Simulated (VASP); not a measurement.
Something may be wrong with this VASP 6.6.1 calculation of NdFeGe.

Contents of INCAR:

```
SYSTEM = NdFeGe
PREC = Accurate ; ENCUT = 600
EDIFF = 1E-14 ; ISMEAR = 1
SIGMA = 0.1 ; LREAL = .FALSE.
LASPH = .TRUE. ; NELM = 67
ALGO = Normal ; ISIF = 2
LWAVE = .FALSE. ; LCHARG = .FALSE.
LNONCOLLINEAR = .TRUE. ; MAGMOM = 2.121 2.121 0 0 0 0 -2.121 -2.121 0
LORBIT = 11 ; LMAXMIX = 6
GGA = CX ; LUSE_VDW = .TRUE.
AGGAC = 0.0
```

File KPOINTS:

```
regular mesh
0
G
  5 5 5
  0 0 0
```

POSCAR

```
NdFeGe
1.0
    4.3045390000     -0.0449980000     -0.0309800000
   -2.1912390000      3.6804250000      0.0051000000
   -0.0303800000     -0.0117650000      4.0130100000
Nd Ge Fe
1 1 1
Direct
    0.6666666667      0.3333333333      0.0000000000
    0.3333333333      0.6666666667      0.5000000000
    0.0000000000      0.0000000000      0.5000000000
```

Potentials or basis: VASP PAW PBE potentials, release 64 (Nd_3, Ge_d, Fe_sv), 4f in core.

Run with:

```sh
$ cat potpaw_PBE.64/Nd_3/POTCAR potpaw_PBE.64/Ge_d/POTCAR potpaw_PBE.64/Fe_sv/POTCAR > POTCAR
$ mpirun -np 1 vasp_ncl > vasp.out
```

OUTCAR:

```text
SYSTEM = NdFeGe
   PREC = Accurate
   ENCUT = 600
   EDIFF = 1E-14
   ISMEAR = 1
   LREAL = .FALSE.
   LASPH = .TRUE.
   NELM = 67
   ISIF = 2
   LNONCOLLINEAR = .TRUE.
   LORBIT = 11
   GGA = CX

 ion  position               nearest neighbor table
   1  0.667  0.333  0.000-   2 3.14   3 3.14   2 3.15   3 3.15   2 3.17   3 3.17   2 3.19   2 3.19
[... 255 lines left out ...]

  FORCE on cell =-STRESS in cart. coord.  units (eV):
  Direction    XX          YY          ZZ          XY          YZ          ZX
  --------------------------------------------------------------------------------------
  -------------------------------------------------------------------------------------
  Total     -112.9804911   -112.3761189   -120.3730816      0.3523202      0.0397590      0.0577855
  in kB    -2865.2207188  -2849.8936512  -3052.6991353      8.9349505      1.0083012      1.4654596
  external PRESSURE =   -2922.6045018 kB  Pullay stress =       0.0000000 kB

 VOLUME and BASIS-vectors are now :
 -----------------------------------------------------------------------------
  energy-cutoff  :      600.00
  volume of cell :       63.18
      direct lattice vectors                 reciprocal lattice vectors
     4.304539000 -0.044998000 -0.030980000     0.233783589  0.139186265  0.002177884
    -2.191239000  3.680425000  0.005100000     0.002864067  0.273411809  0.000823247
    -0.030380000 -0.011765000  4.013010000     0.001801144  0.000727033  0.249205278

 POSITION                                       TOTAL-FORCE (eV/Angst)
 -----------------------------------------------------------------------------------
      2.13928      1.19681     -0.01895         0.476064     -0.411061     -0.002982
     -0.04117      2.43273      1.99958        -0.583851      0.509295     -0.013654
     -0.01519     -0.00588      2.00651         0.107787     -0.098234      0.016636
 -----------------------------------------------------------------------------------
    total drift:                               -0.493652      0.427357      0.022306

  FREE ENERGIE OF THE ION-ELECTRON SYSTEM (eV)
  ---------------------------------------------------
  free  energy   TOTEN  =       -11.3616974347 eV

  energy  without entropy=      -11.3601472015  energy(sigma->0) =      -11.36118069
```

On the terminal:

```text
POSCAR found type information on POSCAR NdGeFe
 POSCAR found :  3 types and       3 ions
[... 48 lines left out ...]

 soft stop encountered!  aborting job ...
```

Problem. Diagnose the run.

Solution. The calculation hadn't finished when its time ran out. The input holds a flaw that was put in on purpose: threshold below the noise (EDIFF = 1e-14).

Run time: the VASP run behind this (3 atoms in its input) was stopped at its time limit after 6 min of wall time on one MPI rank of Intel Xeon Platinum 8259CL (Skylake/Cascade Lake). The host was shared with other jobs, which can slow a run.
